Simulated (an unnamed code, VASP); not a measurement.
# ZnCu in two plane-wave programs, part 2 of 2

One calculation is typed for both programs; each brings its own data sets. How far apart do they land? The cell is taken from a series of runs on this material, whose earlier steps may have relaxed, scaled, displaced or heated it; both programs get it as it stands.

VASP 6.6.1 and the unnamed code.

So far: Starting point; VASP: zone-centre phonons, PBEsol.

**3. The unnamed code: zone-centre phonons, PBEsol**

Level of this step: the unnamed code beside VASP: Kohn-Sham DFT, plane waves, PBEsol (unnamed code).

The unnamed code runs on its default PAW (the set named soft_2) files.

The same cell, functional, mesh and smearing now go to the unnamed code, which takes its cutoff from its data sets.

Input file input.yaml:

```yaml
crystal:
  lattice:
    - [2.893566027, 0.0, 0.0]
    - [0.0, 2.893566027, 0.0]
    - [0.0, 0.0, 2.893566027]
  atoms:
    - { symbol: Zn, position: [0.5, 0.5, 0.5] }
    - { symbol: Cu, position: [0.0, 0.0, 0.0] }
kpoints:
  mp_grid: { grid: [16, 16, 16] }
hamiltonian:
  xc: pbesol
scf:
  occupations: { method: methfessel_paxton, width: 0.2 }
output:
  eigenvalues: true
phonons:
  method: dfpt
  qmesh: [4, 4, 4]
  temperatures: { t_max: 1000, t_step: 50 }
  qpath:
    path:
      - [[0.0, 0.0, 0.0], [0.0, 0.5, 0.0], [0.5, 0.5, 0.0], [0.0, 0.0, 0.0], [0.5, 0.5, 0.5], [0.0, 0.5, 0.0]]
      - [[0.5, 0.5, 0.5], [0.5, 0.5, 0.0]]
    npoints: 10
```

Started as:

```
$ dft run input.yaml --threads 4 --pin off --max-ram 8192MiB --backend cpu --events-out ev --progress --plain --runs-dir out
```

Numbers of over 12 decimals in the logs are rounded to 6 here.

Output:

```text
Engine: dft, aarch64-unknown-linux-gnu
Pseudopotentials: kind: paw
Pseudopotential: Zn, paw, valence charge 12, recommended cutoff 420 eV (normal), Zn.paw
Pseudopotential: Cu, paw, valence charge 19, recommended cutoff 420 eV (normal), Cu.paw
Functional definition: PBEsol
  exchange = pbesol_x
  correlation = pbesol_c
Crystal: 2 atoms, lattice volume = 24.227 Å³
Basis set: ecut = 420 eV, 461 PW (Γ), exchange–correlation on 40×40×40 points (8 copies of the dense FFT grid, shifted against one another)
Bands: 20, of which v1, the nominal top of the filled ones, is band 16 counted from 1 (15 counted from 0)
Symmetry: 48 space group operations
k-points: 165 of 4096
Non-local potential: Zn, projectors of the file, l = 0: 2, l = 1: 2, l = 2: 3, l = 3: 1
Non-local potential: Cu, projectors of the file, l = 0: 3, l = 1: 2, l = 2: 3, l = 3: 1
PAW form: soft (Blöchl's): semilocal exchange-correlation on the pseudo side does not see the compensation charge
PAW frozen core: Zn, regenerated for the run's functional, and the local potential with it (the file was generated under x = pbe(κ = 0.804, μ = 0.219515), c = pbe(β = 0.066725))
PAW frozen core: Cu, regenerated for the run's functional, and the local potential with it (the file was generated under x = pbe(κ = 0.804, μ = 0.219515), c = pbe(β = 0.066725))
PAW one-centre angular grid: Zn, 590 points (default); XC on 64 Gauss nodes
PAW one-centre angular grid: Cu, 590 points (default); XC on 64 Gauss nodes
Initial density: superposition of atomic densities (neutral atoms: chi_scale 0, normalization atom), corrected by the library's trained network
Initial wavefunctions: pseudopotential atomic-orbital guess
Functional: x = pbesol(κ = 0.804, μ = 0.123457), c = pbesol(β = 0.046)
SCF iter   1: F=—  HF=-9869.885020 eV  |F-HF|=—  |Δ(HF+E_count)|=         —  Δρ=1.39e-2  dr2=2.49e-2  ethr=1.77e-3  ⟨swp⟩=5.0  Hψ=13737  notcnv=0
preconditioner: auto → none  [metal: Δε(μ)=0.028 eV  Ē_g=13.114 eV  σ=0.200 eV  W_gap=0.12  n_scr=6 (ndim 8)  ℏωp=36.2 eV  f_vac=0.000  D(μ)=0.57/eV (n_scr^D=0)  sad-step TF]
SCF iter   2: F=—  HF=-9869.880070 eV  |F-HF|=—  |Δ(HF+E_count)|=   4.95e-3  S|Δr|=    0.00e0  Δρ=2.78e-3  dr2=1.19e-3  ethr=8.02e-5  ⟨swp⟩=2.2  Hψ=5942  notcnv=0
SCF iter   3: F=—  HF=-9869.879765 eV  |F-HF|=—  |Δ(HF+E_count)|=   3.05e-4  S|Δr|=    0.00e0  Δρ=1.00e-3  dr2=1.36e-4  ethr=3.85e-6  ⟨swp⟩=1.1  Hψ=3379  notcnv=0  defer=1
SCF iter   4: F=—  HF=-9869.879717 eV  |F-HF|=—  |Δ(HF+E_count)|=   4.78e-5  S|Δr|=    0.00e0  Δρ=1.66e-4  dr2=3.47e-6  ethr=4.38e-7  ⟨swp⟩=2.4  Hψ=5071  notcnv=0  defer=7
SCF iter   5: F=—  HF=-9869.879711 eV  |F-HF|=—  |Δ(HF+E_count)|=   5.95e-6  S|Δr|=    0.00e0  Δρ=4.68e-5  dr2=2.49e-7  ethr=1.12e-8  ⟨swp⟩=2.0  Hψ=5104  notcnv=0  defer=7
SCF iter   6: F=—  HF=-9869.879710 eV  |F-HF|=—  |Δ(HF+E_count)|=   1.58e-6  S|Δr|=    0.00e0  Δρ=8.71e-6  dr2=5.44e-9  ethr=8.02e-10  ⟨swp⟩=2.0  Hψ=5236  notcnv=0  defer=7
SCF iter   7: F=—  HF=-9869.879710 eV  |F-HF|=—  |Δ(HF+E_count)|=   7.33e-9  S|Δr|=    0.00e0  Δρ=8.80e-7  dr2=9.33e-11  ethr=1.76e-11  ⟨swp⟩=2.0  Hψ=5790  notcnv=0  defer=7
SCF iter   8: F=-9869.879710 eV  HF=-9869.879710 eV  |F-HF|=1.82e-12  |Δ(HF+E_count)|=  1.29e-10  S|Δr|=    0.00e0  Δρ=4.89e-8  dr2=1.66e-13  ethr=1.00e-12  ⟨swp⟩=6.6  Hψ=15543  notcnv=0
SCF 1 converged in 8 iterations: F = -9869.879710 eV  dr2 = 1.66e-13
  greatest PAW one-centre occupation: 1.000 electrons in one spin orbital (limit 2), on the Cu atom at site 1 (counted from 0), in its partial waves of l = 0
phonons: the bands overlap, so this run is a metal and interpolates without the dipole-dipole term. If the crystal is really an insulator or semiconductor, its LO-TO splitting is missing
NSCF: frozen V_eff on 165 k-points
NSCF: frozen V_eff on 405 k-points
DFPT response loops at q = (0, 0, 0) (fractional): preconditioner auto → Kerker (q_TF=auto, 2.843 Å⁻¹) (partly filled bands, converged f_vac=0.000); β = 1.00, the filter's whole step (`scf.mixing.beta` (0.50) is not read by the response loops under this deck's `scf.mixing.preconditioner`; to damp them name `kerker` or `kerker_dos`, under which they read `scf.mixing.beta`, and type it under 1.00, their step now; both keys bind the ground state too); Broyden in place of MSR1
NSCF: frozen V_eff on 2592 k-points
DFPT response loops at q = (0, 0, 0.25) (fractional): mixed as the last ones told, above
NSCF: frozen V_eff on 1458 k-points
DFPT response loops at q = (0, 0, -0.5) (fractional): mixed as the last ones told, above
NSCF: frozen V_eff on 4608 k-points
DFPT response loops at q = (0, 0.25, 0.25) (fractional): mixed as the last ones told, above
NSCF: frozen V_eff on 2592 k-points
DFPT response loops at q = (0, 0.25, -0.5) (fractional): mixed as the last ones told, above
NSCF: frozen V_eff on 1458 k-points
DFPT response loops at q = (0, -0.5, -0.5) (fractional): mixed as the last ones told, above
NSCF: frozen V_eff on 4352 k-points
DFPT response loops at q = (0.25, 0.25, 0.25) (fractional): mixed as the last ones told, above
NSCF: frozen V_eff on 4608 k-points
DFPT response loops at q = (0.25, 0.25, -0.5) (fractional): mixed as the last ones told, above
NSCF: frozen V_eff on 2592 k-points
DFPT response loops at q = (0.25, -0.5, -0.5) (fractional): mixed as the last ones told, above
NSCF: frozen V_eff on 810 k-points
DFPT response loops at q = (-0.5, -0.5, -0.5) (fractional): mixed as the last ones told, above
SCF converged after 8 iterations
Stability not checked: this state was not tested for a lower state beside it, because cold or Methfessel-Paxton smearing, or corrected tetrahedra, fill the levels in a way that the test cannot read (fill_not_monotonic; see scf.lower_state_search)
Free energy (F): -9869.879710 eV
Harris-Foulkes:  -9869.879710 eV  (|F-HF|=1.82e-12)
Internal energy: -9869.878574 eV  (E = F + TS)
E sigma→0 (E₀):  -9869.879426 eV
Entropy (-TS):   -0.001136 eV (-0.568 meV/atom)
Fermi energy:    15.341069 eV
--- Per-component energies (eV) ---
  E_band       = -294.750509
  E_kinetic    = 433.292795
  E_local      = -5662.755301  (includes V_loc(G=0)·N_el)
  E_nonlocal   = 1003.358778
  E_hartree    = 2470.967547
  E_xc         = -226.726650
  E_vxc        = -170.528936  (∫ρ·V_xc dr)
  E_paw        = -3413.914544  (= ΣΔE_a)
  E_vpaw       = -840.052878  (= ΣTr[D̂ρ^β])
  E_aug_tail   = -0.000030  (compensation charges beyond the density's cutoff)
  E_ewald      = -4475.104727
  E_core_change = 1.003557  (= ΣΔE_core)
  E_smearing   = -0.001136  (= −TS)
  E_closure    = 0.000000  (closes the sum)
  Σ components = -9869.879710   (vs F -9869.879710, Δ=0.00e0)
--- Band table (eV; the first three rows and the last of 165) ---
  k-point 0: bands = [... 12 lower, 12.5420, 12.5420, 12.5420, 21.6682, 21.6682, 21.6682, 26.9065, 26.9065]
  k-point 1: bands = [... 12 lower, 12.5145, 12.5145, 12.5384, 20.9664, 21.7831, 21.7831, 26.9430, 27.3585]
  k-point 2: bands = [... 12 lower, 12.4382, 12.4382, 12.5282, 19.4981, 22.1210, 22.1210, 27.0534, 27.7814]
  k-point 164: bands = [... 12 lower, 12.8178, 12.8178, 19.5369, 19.7560, 19.7560, 19.7560, 20.0219, 20.0219]
--- Phonons (Γ-DFPT): 2 representative perturbations + reference (Σ response iterations 8) ---
  ASR residual: 9.106e-6 → 0.000e0 eV/Å²; symmetrization residual: 1.704e-6 eV/Å²
  ASR residual per site (eV/Å²): 1.19e-6 9.11e-6
  Γ frequencies (cm⁻¹): 0.00 0.00 0.00 217.31 217.31 217.31
--- Phonons (arbitrary-q DFPT): 10 irreducible q on the 4×4×4 mesh ---
  q = [0.0000, 0.0000, 0.0000] (star 1, of the zone-centre solve; hermiticity 6.09e-7, symmetrization 6.70e-12): -0.00 -0.00 0.00 217.31 217.31 217.31
  q = [0.0000, 0.0000, 0.2500] (star 6, 4 solved perturbations in 4032 linear systems a pass and spin channel, the states on 1296 of 4096 k-point pairs; hermiticity 1.31e-6, symmetrization 2.00e-12): 91.52 91.52 108.37 201.20 201.20 211.59
  q = [0.0000, 0.0000, -0.5000] (star 3, 4 solved perturbations in 2268 linear systems a pass and spin channel, the states on 729 of 4096 k-point pairs; hermiticity 4.91e-9, symmetrization 2.46e-9): 156.23 156.23 156.88 156.88 167.32 189.35
  q = [0.0000, 0.2500, 0.2500] (star 12, 4 solved perturbations in 7056 linear systems a pass and spin channel, the states on 2304 of 4096 k-point pairs; hermiticity 9.60e-7, symmetrization 6.50e-13): 21.34 121.42 153.06 182.53 189.14 231.72
  q = [0.0000, 0.2500, -0.5000] (star 12, 6 solved perturbations on 1296 of 4096 k-point pairs; hermiticity 1.24e-6, symmetrization 9.38e-8): 83.97 84.23 158.91 161.33 221.57 228.30
  q = [0.0000, -0.5000, -0.5000] (star 3, 4 solved perturbations in 2268 linear systems a pass and spin channel, the states on 729 of 4096 k-point pairs; hermiticity 5.50e-7, symmetrization 1.32e-10): 25.75 25.75 163.09 171.82 244.58 244.58
  q = [0.2500, 0.2500, 0.2500] (star 8, 2 solved perturbations on 2176 of 4096 k-point pairs; hermiticity 3.46e-7, symmetrization 1.29e-12): 82.68 82.68 128.02 206.67 211.91 211.91
  q = [0.2500, 0.2500, -0.5000] (star 12, 4 solved perturbations in 7056 linear systems a pass and spin channel, the states on 2304 of 4096 k-point pairs; hermiticity 4.11e-7, symmetrization 2.14e-9): 81.86 91.17 146.67 164.66 219.75 226.85
  q = [0.2500, -0.5000, -0.5000] (star 6, 4 solved perturbations in 4032 linear systems a pass and spin channel, the states on 1296 of 4096 k-point pairs; hermiticity 1.81e-7, symmetrization 4.77e-9): 82.82 82.82 154.00 166.01 223.14 223.14
  q = [-0.5000, -0.5000, -0.5000] (star 1, 2 solved perturbations on 405 of 4096 k-point pairs; hermiticity 1.99e-10, symmetrization 9.96e-11): 155.53 155.53 155.53 178.84 178.84 178.84
  sum rule: each row above includes the acoustic sum rule's correction from the zone centre's row sums; it moved no ω² by more than (0.20 cm⁻¹)²
  mesh force constants: q→R imaginary residual 3.83e-18; ASR residual 9.106e-6 → 0.000e0 eV/Å²; symmetrization residual 6.217e-15 eV/Å²
  interpolated dispersion: 62 rows × 6 modes
  density of states and harmonic sums: on the 24×24×24 q-mesh, interpolated from the force constants of a 4×4×4 supercell (no non-analytic term)
  largest difference from the sums on the solved wave vectors: F 6.48e-3 eV, S 1.05e-5 and C_V 4.02e-6 eV/K
  zero-point energy: 0.057164 eV/cell   skipped modes (ω ≤ 0): 3   left out of the sums: 3.62e-5 of the cell's modes: C_V's classical limit lies that fraction below 3 k_B per atom; for a crystal, a wire or a layer, F and S can be off by more, and a phonons.interpolated_qmesh denser along its periods is the remedy for the sampling
```

Run time: 14 min. Hardware: 4 threads of Arm Neoverse N1, shared host; peak memory 3.2 GiB.

Reading the cycles: dr2 is the Hartree energy of the density residual (eV), the measure of convergence; HF is the Harris–Foulkes estimate of the energy, which meets the free energy F at convergence.

**4. Side by side**

Known differences besides the potentials themselves: VASP's run holds the zone centre alone; the data sets hold 31 valence electrons in the unnamed code (on its default PAW (the set named soft_2) files) and 23 in VASP; the cutoff is 420 eV in the unnamed code and 600 eV in VASP; the unnamed code makes its cores anew for this functional, VASP keeps those of its PBE data sets. Total energies have different zeros and are not compared.

Compared:

| quantity | unnamed code | VASP | difference |
| --- | --- | --- | --- |
| optical mode 1 to 3 (cm⁻¹) | 217.3 | 219.8 | -1.15 % |

Modes are paired by rising frequency, not by their patterns, so a pair may set unlike modes beside each other; they are those without the splitting of longitudinal modes.

**5. What came out**

* r.m.s. difference of the optical zone-centre modes, each program's sorted by frequency (zone-centre phonons, PBEsol): 2.5 cm⁻¹
* difference in optical mode 1 to 3 (zone-centre phonons, PBEsol): -1.1 %

In words: The r.m.s. difference of the optical zone-centre modes, each program's sorted by frequency is 2.5 cm⁻¹ (zone-centre phonons, PBEsol). The data sets hold unlike numbers of valence electrons (31 in the unnamed code and 23 in VASP), so part of the differences may come from the potentials. Among the rows given in per cent, the largest difference of the zone-centre phonons, PBEsol pair is in optical mode 1 to 3, -1.1 %. How closely two codes agree says nothing of how well the functional describes the real material.

[Lines on the potential files, build, host, timing and source positions are cut from VASP's logs without a mark.]

[Logs are printed without paths, hosts, clocks, repeated set-up lines and the standing remarks that a program may print on its own settings, such as how far it seeks lower states.]

[Hosts, paths, dates, database ids (printed as entryN), source tags and the programs' standing remarks are cut or masked in the printed files.]

[VASP runs that did not converge can be left out without a line of their own.]
